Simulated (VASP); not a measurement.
A run of VASP 6.6.1:

INCAR

```
SYSTEM = Li2FeS2
ALGO = Normal ; EDIFF = 1E-7
EDIFFG = -0.01 ; ENCUT = 900
GGA = PE ; IBRION = 2
ISIF = 3 ; ISMEAR = -1
ISPIN = 2 ; LASPH = .TRUE.
LCHARG = .FALSE. ; LMAXMIX = 4
LORBIT = 11 ; LREAL = .FALSE.
LWAVE = .FALSE. ; MAGMOM = 3 0 0 0 0
NELM = 150 ; NSW = 60
PREC = Accurate ; SIGMA = 0.05
```

The input KPOINTS:

```
k-points
0
G
  6 6 4
  0 0 0
```

File POSCAR:

```
Li2FeS2
1.0
    3.8055859341      0.0000000000      0.0000000000
   -1.9027929670      3.2957340952      0.0000000000
    0.0000000000      0.0000000000      6.0849220000
Fe S Li
1 2 2
Direct
    0.0000000000      0.0000000000      0.0000000000
    0.6666666667      0.3333333333      0.2240730000
    0.3333333333      0.6666666667      0.7759270000
    0.6666666667      0.3333333333      0.6408380000
    0.3333333333      0.6666666667      0.3591620000
```

Potentials or basis: VASP PAW PBE potentials, release 64 (Fe, S, Li).

Command:

```sh
$ cat potpaw_PBE.64/Fe/POTCAR potpaw_PBE.64/S/POTCAR potpaw_PBE.64/Li/POTCAR > POTCAR
$ mpirun -np 1 vasp_std > vasp.out
```

Hardware: 1 thread of AMD EPYC 9R45 96-Core Processor (Zen 5) (shared host).

Task: How long does it take, and how much memory?

Result: Wall time 6.7 min on 1 thread of AMD EPYC 9R45 96-Core Processor (Zen 5), with other jobs on the host, peak memory 0.41 GiB. Counts: scf iterations 60, k points 24, ion steps 6.
